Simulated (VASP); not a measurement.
# LuVO4 (I4_1/a) in VASP: single point with PBEsol

Aim: the single point of LuVO4 with PBEsol.

Everything below comes from runs of VASP 6.6.1. Logs are shortened: lines on timing, memory, paths and dates and some standing lists are left out, and cuts for length are marked.

## 1. The cell of the first run

Symmetry: I4_1/a, No. 88, tetragonal system. The conventional cell has a = 4.837 Å, b = 4.837 Å, c = 10.557 Å, α = 90.00°, β = 90.00°, γ = 90.00°. Within 2.9 Å of Lu (site symmetry -4) lie 8 O at 2.22 to 2.24 Å. V (site symmetry -4) has 4 O at 1.71 Å within 2.3 Å. O (site symmetry 1) has 1 V at 1.71 Å and 2 Lu at 2.22 to 2.24 Å within 2.3 Å.

## 2. Single point, PBEsol

The input, INCAR:

```
SYSTEM = LuVO4
PREC = Accurate
ENCUT = 520
EDIFF = 1E-6
ISMEAR = 0
SIGMA = 0.02
LREAL = .False.
LASPH = .True.
NELM = 100
ALGO = Normal
ISIF = 2
LWAVE = .False.
LCHARG = .False.
GGA = PS
NBANDS = 74
```

The input, KPOINTS:

```
regular mesh
0
Gamma
  8 8 8
  0 0 0
```

The input, POSCAR:

```
LuVO4
1.0
   -2.4186011429      2.4186011429      5.2785220222
    2.4186011429     -2.4186011429      5.2785220222
    2.4186011429      2.4186011429     -5.2785220222
Lu V O
2 2 8
Direct
    0.5000000000      0.5000000000      0.0000000000
    0.2500000000      0.7500000000      0.5000000000
    0.0000000000      0.0000000000      0.0000000000
    0.7500000000      0.2500000000      0.5000000000
    0.9264677953      0.8292064484      0.5862536521
    0.5792064484      0.4929527963      0.4027386531
    0.0902141432      0.1764677953      0.5972613469
    0.2429527963      0.3402141432      0.4137463479
    0.5070472037      0.9097858568      0.0862536521
    0.6597858568      0.0735322047      0.9027386531
    0.1707935516      0.7570472037      0.0972613469
    0.8235322047      0.4207935516      0.9137463479
```

Potentials or basis: VASP PAW PBE potentials, release 64 (Lu, V_sv, O).

The run is started by

```bash
> cat potpaw_PBE.64/Lu/POTCAR potpaw_PBE.64/V_sv/POTCAR potpaw_PBE.64/O/POTCAR > POTCAR
> mpirun -np 1 vasp_std > vasp.out
```

OUTCAR:

```text
SYSTEM = LuVO4
   PREC = Accurate
   ENCUT = 520
   EDIFF = 1E-6
   ISMEAR = 0
   LREAL = .False.
   LASPH = .True.
   NELM = 100
   ISIF = 2
   GGA = PS

 ion  position               nearest neighbor table
   1  0.500  0.500  0.000-   5 2.22  10 2.22  11 2.22   8 2.22   7 2.24  12 2.24   6 2.24   9 2.24
                             2 3.58   2 3.58   2 3.58   2 3.58
   2  0.250  0.750  0.500-   9 2.22   6 2.22   7 2.22  12 2.22  10 2.24  11 2.24   5 2.24   8 2.24
                             1 3.58   1 3.58   1 3.58   1 3.58
   3  0.000  0.000  0.000-   5 1.71   8 1.71  10 1.71  11 1.71
   4  0.750  0.250  0.500-   6 1.71   7 1.71   9 1.71  12 1.71
   5  0.926  0.829  0.586-   3 1.71   1 2.22   2 2.24
   6  0.579  0.493  0.403-   4 1.71   2 2.22   1 2.24
   7  0.090  0.176  0.597-   4 1.71   2 2.22   1 2.24
   8  0.243  0.340  0.414-   3 1.71   1 2.22   2 2.24
   9  0.507  0.910  0.086-   4 1.71   2 2.22   1 2.24
  10  0.660  0.074  0.903-   3 1.71   1 2.22   2 2.24
  11  0.171  0.757  0.097-   3 1.71   1 2.22   2 2.24
  12  0.824  0.421  0.914-   4 1.71   2 2.22   1 2.24

  LATTYP: Found a body centered tetragonal cell.
 ALAT       =     4.8372022858
 C/A-ratio  =     2.1824690018

  Lattice vectors:

 A1 = (  -2.4186011429,   2.4186011429,   5.2785220222)
 A2 = (   2.4186011429,  -2.4186011429,   5.2785220222)
 A3 = (   2.4186011429,   2.4186011429,  -5.2785220222)

Analysis of symmetry for initial positions (statically):
=====================================================================
 Subroutine PRICEL returns:
 Original cell was already a primitive cell.

 Routine SETGRP: Setting up the symmetry group for a
 body centered tetragonal supercell.

 Subroutine GETGRP returns: Found  8 space group operations
 (whereof  4 operations were pure point group operations)
 out of a pool of 16 trial point group operations.

The static configuration has the point symmetry S_4 .
 The point group associated with its full space group is C_4h.

Analysis of symmetry for dynamics (positions and initial velocities):
=====================================================================
 Subroutine PRICEL returns:
 Original cell was already a primitive cell.

 Routine SETGRP: Setting up the symmetry group for a
 body centered tetragonal supercell.

 Subroutine GETGRP returns: Found  8 space group operations
 (whereof  4 operations were pure point group operations)
 out of a pool of 16 trial point group operations.

The dynamic configuration has the point symmetry S_4 .
 The point group associated with its full space group is C_4h.

 Subroutine INISYM returns: Found  8 space group operations
 (whereof  4 operations are pure point group operations),
 and found     1 'primitive' translations

----------------------------------------------------------------------------------------

                                     Primitive cell

  volume of cell :     123.5096

  direct lattice vectors                    reciprocal lattice vectors
    -2.418601143  2.418601143  5.278522022     0.000000000  0.206731069  0.094723485
     2.418601143 -2.418601143  5.278522022     0.206731069  0.000000000  0.094723485
     2.418601143  2.418601143 -5.278522022     0.206731069  0.206731069  0.000000000

  length of vectors
     6.289837654  6.289837654  6.289837654     0.227398930  0.227398930  0.292361882

  position of ions in fractional coordinates (direct lattice)
     0.500000000  0.500000000  0.000000000
     0.250000000  0.750000000  0.500000000
     0.000000000  0.000000000  0.000000000
     0.750000000  0.250000000  0.500000000
     0.926467795  0.829206448  0.586253652
     0.579206448  0.492952796  0.402738653
     0.090214143  0.176467795  0.597261347
     0.242952796  0.340214143  0.413746348
     0.507047204  0.909785857  0.086253652
     0.659785857  0.073532205  0.902738653
     0.170793552  0.757047204  0.097261347
     0.823532205  0.420793552  0.913746348

  ion indices of the primitive-cell ions
   primitive index   ion index
                 1           1
                 2           2
                 3           3
                 4           4
                 5           5
                 6           6
                 7           7
                 8           8
                 9           9
                10          10
                11          11
                12          12

----------------------------------------------------------------------------------------

 KPOINTS: regular mesh

Automatic generation of k-mesh.
 Grid dimensions read from file:
 generate k-points for:    8    8    8

 Generating k-lattice:

  Cartesian coordinates                     Fractional coordinates (reciprocal lattice)
     0.000000000  0.025841384  0.011840436     0.125000000  0.000000000  0.000000000
     0.025841384  0.000000000  0.011840436     0.000000000  0.125000000  0.000000000
     0.025841384  0.025841384  0.000000000     0.000000000  0.000000000  0.125000000

  Length of vectors
     0.028424866  0.028424866  0.036545235

  Shift w.r.t. Gamma in fractional coordinates (k-lattice)
     0.000000000  0.000000000  0.000000000

 Subroutine IBZKPT returns following result:
 ===========================================

 Found     78 irreducible k-points:

 Following reciprocal coordinates:
            Coordinates               Weight
  0.000000  0.000000  0.000000      1.000000
  0.125000  0.000000 -0.000000      8.000000
  0.250000  0.000000 -0.000000      8.000000
  0.375000  0.000000 -0.000000      8.000000
  0.500000  0.000000 -0.000000      4.000000
  0.125000  0.125000 -0.000000      8.000000
[... 16 lines left out ...]
 -0.375000  0.250000 -0.000000      8.000000
  0.375000 -0.250000 -0.125000      8.000000
 [... further k-points ...]
   k-points           NKPTS =     78   k-points in BZ     NKDIM =     78   number of bands    NBANDS=     74
   number of dos      NEDOS =    301   number of ions     NIONS =     12
   total plane-waves  NPLWV = 110592
   dimension x,y,z NGX =    48 NGY =   48 NGZ =   48
   dimension x,y,z NGXF=    96 NGYF=   96 NGZF=   96
   ions per type =               2   2   8
   NGX,Y,Z   is equivalent  to a cutoff of  12.69, 12.69, 12.69 a.u.
   NGXF,Y,Z  is equivalent  to a cutoff of  25.37, 25.37, 25.37 a.u.
 SYSTEM =  LuVO4
   PREC   = accura    normal or accurate (medium, high low for compatibility)
   ISTART =      0    job   : 0-new  1-cont  2-samecut
   ICHARG =      2    charge: 1-file 2-atom 10-const
   ISPIN  =      1    spin polarized calculation?
   LNONCOLLINEAR =      F non collinear calculations
   LSORBIT =      F    spin-orbit coupling
   LASPH  =      T    aspherical Exc in radial PAW
   ENCUT  =  520.0 eV  38.22 Ry    6.18 a.u.  11.69 11.69 11.69*2*pi/ulx,y,z
   NELM   =    100;   NELMIN=  2; NELMDL= -5     # of ELM steps
   EDIFF  = 0.1E-05   stopping-criterion for ELM
   LREAL  =      F    real-space projection
   EDIFFG = 0.1E-04   stopping-criterion for IOM
   NSW    =      0    number of steps for IOM
   IBRION =     -1    ionic relax: 0-MD 1-quasi-New 2-CG
   NFREE  =      0    steps in history (QN), initial steepest desc. (CG)
   ISIF   =      2    stress and relaxation
   ISYM   =      2    0-nonsym 1-usesym 2-fastsym
   POTIM  = 0.5000    time-step for ionic-motion
   TEBEG  =    0.0;   TEEND  =   0.0 temperature during run
   PSTRESS=    0.0 pullay stress
   NELECT =     124.0000    total number of electrons
   NUPDOWN=      -1.0000    fix difference up-down
   EMIN   =  10.00;   EMAX   =-10.00  energy-range for DOS
   EFERMI =   0.00;   METHOD = LEGACY
   ISMEAR =     0;   SIGMA  =   0.02  broadening in eV -4-tet -1-fermi 0-gaus
   EFERMI_NEDOS =   21; number of points for ismear=-14 and -15
   IALGO  =     38    algorithm
   IMIX   =      4    mixing-type and parameters
     AMIX     =   0.40;   BMIX     =  1.00
     AMIX_MAG =   1.60;   BMIX_MAG =  1.00
  volume/ion in A,a.u.               =      10.29        69.46
  Fermi-wavevector in a.u.,A,eV,Ry     =   1.639262  3.097757 36.561315  2.687181
  Thomas-Fermi vector in A             =   2.730097
   LORBIT       =      0    0 simple, 1 ext, 2 COOP (PROOUT), +10 PAW based schemes
   GGA     = PS    functional components
   LHFCALC =     F    Hartree Fock is set to
   AEXX    =    0.0000 exact exchange contribution
   IVDW    =     0    specifies the selected vdW correction
   LEPSILON=     F    determine dielectric tensor
   LRPA    =     F    only Hartree local field effects (RPA)
 non-spin polarized calculation
 Gauss-broadening in eV      SIGMA  =   0.02
  energy-cutoff  :      520.00
  volume of cell :      123.51
 maximum number of plane-waves:      3360
   NGX = 23   NGY = 23   NGZ = 23

 number of electron     124.0000010 magnetization

 Free energy of the ion-electron system (eV)
  ---------------------------------------------------
  ext. energy  EPLUGINS =         0.00000000
  ---------------------------------------------------
  free energy    TOTEN  =      -106.23350245 eV

  energy without entropy =     -106.23350245  energy(sigma->0) =     -106.23350245

 E-fermi :   3.6144     XC(G=0): -12.4003

 val. band max:        3.3418792749   @ k =   0.0000   0.0000   0.0000
 cond. band min:       5.8918107545   @ k =   0.0000   0.0000   0.0000
 fundamental gap:      2.5499314796
 Fermi energy:         3.6144275016

 k-point     1 :       0.0000    0.0000    0.0000
  band No.  band energies     occupation
      1     -60.5136      2.00000
      2     -60.5106      2.00000
      3     -49.6210      2.00000
      4     -49.6037      2.00000
      5     -34.6151      2.00000
      6     -34.6151      2.00000
[... 66 lines left out ...]
     73      10.3943      0.00000
     74      10.4401      0.00000
[... 1769 lines left out ...]
     73      10.7257      0.00000
     74      10.8275      0.00000

 [... further k-points ...]

------------------------ aborting loop because EDIFF is reached ----------------------------------------

  FORCE on cell =-STRESS in cart. coord.  units (eV):
  Direction    XX          YY          ZZ          XY          YZ          ZX
  --------------------------------------------------------------------------------------
  -------------------------------------------------------------------------------------
  Total       13.4478169     13.4478169     13.3819622      0.0000006      0.0000000      0.0000000
  in kB      174.4462073    174.4462073    173.5919357      0.0000073      0.0000000      0.0000000
  external PRESSURE =     174.1614501 kB  Pullay stress =       0.0000000 kB

 VOLUME and BASIS-vectors are now :
 -----------------------------------------------------------------------------
  energy-cutoff  :      520.00
  volume of cell :      123.51
      direct lattice vectors                 reciprocal lattice vectors
    -2.418601143  2.418601143  5.278522022     0.000000000  0.206731069  0.094723485
     2.418601143 -2.418601143  5.278522022     0.206731069  0.000000000  0.094723485
     2.418601143  2.418601143 -5.278522022     0.206731069  0.206731069  0.000000000

 POSITION                                       TOTAL-FORCE (eV/Angst)
 -----------------------------------------------------------------------------------
      0.00000      0.00000      5.27852        -0.000000      0.000000     -0.000000
      2.41860      0.00000      2.63926        -0.000000      0.000000     -0.000000
      0.00000      0.00000      0.00000         0.000000      0.000000     -0.000000
      0.00000      2.41860      2.63926         0.000000      0.000000     -0.000000
      1.18268      1.65315      6.17281        -0.058551     -0.042213      0.067192
      0.76545      1.18268      3.53355         0.042213     -0.058551      0.067192
      1.65315      1.23592     -1.74497        -0.042213      0.058551      0.067192
      1.23592      0.76545      0.89429         0.058551      0.042213      0.067192
      1.18268     -0.76545      7.02349        -0.058551     -0.042213     -0.067192
      0.76545      3.60128     -0.89429         0.042213     -0.058551     -0.067192
      1.65315     -1.18268      4.38423        -0.042213      0.058551     -0.067192
      1.23592      3.18405      1.74497         0.058551      0.042213     -0.067192
 -----------------------------------------------------------------------------------
    total drift:                                0.000000     -0.000000      0.000000

  FREE ENERGIE OF THE ION-ELECTRON SYSTEM (eV)
  ---------------------------------------------------
  free  energy   TOTEN  =      -106.2335024528 eV

  energy  without entropy=     -106.2335024528  energy(sigma->0) =     -106.23350245
```

It took 13 min on 1 thread of Intel Xeon 6975P-C (Granite Rapids), shared host; peak memory 0.72 GiB.

Results:

* Free energy: -106.2335 eV
* Pressure: 17.4 GPa
* Largest force: 0.099 eV/Å
* Band gap on the k mesh: 2.55 eV

Forces on the atoms (eV/Å):
```
Lu   0.000  0.000  0.000
Lu   0.000  0.000  0.000
V    0.000  0.000  0.000
V    0.000  0.000  0.000
O   -0.059 -0.042  0.067
O    0.042 -0.059  0.067
O   -0.042  0.059  0.067
O    0.059  0.042  0.067
O   -0.059 -0.042 -0.067
O    0.042 -0.059 -0.067
O   -0.042  0.059 -0.067
O    0.059  0.042 -0.067
```

Stress tensor (GPa, compression positive):
```
17.44  0.00  0.00
 0.00 17.44  0.00
 0.00  0.00 17.36
```

Caveat: the cell stands under pressure; the PAW data sets were made with another functional, which shifts forces and pressure a little; spin-orbit coupling is left out, which moves the levels of the heavy elements. A k mesh can miss the band edges.
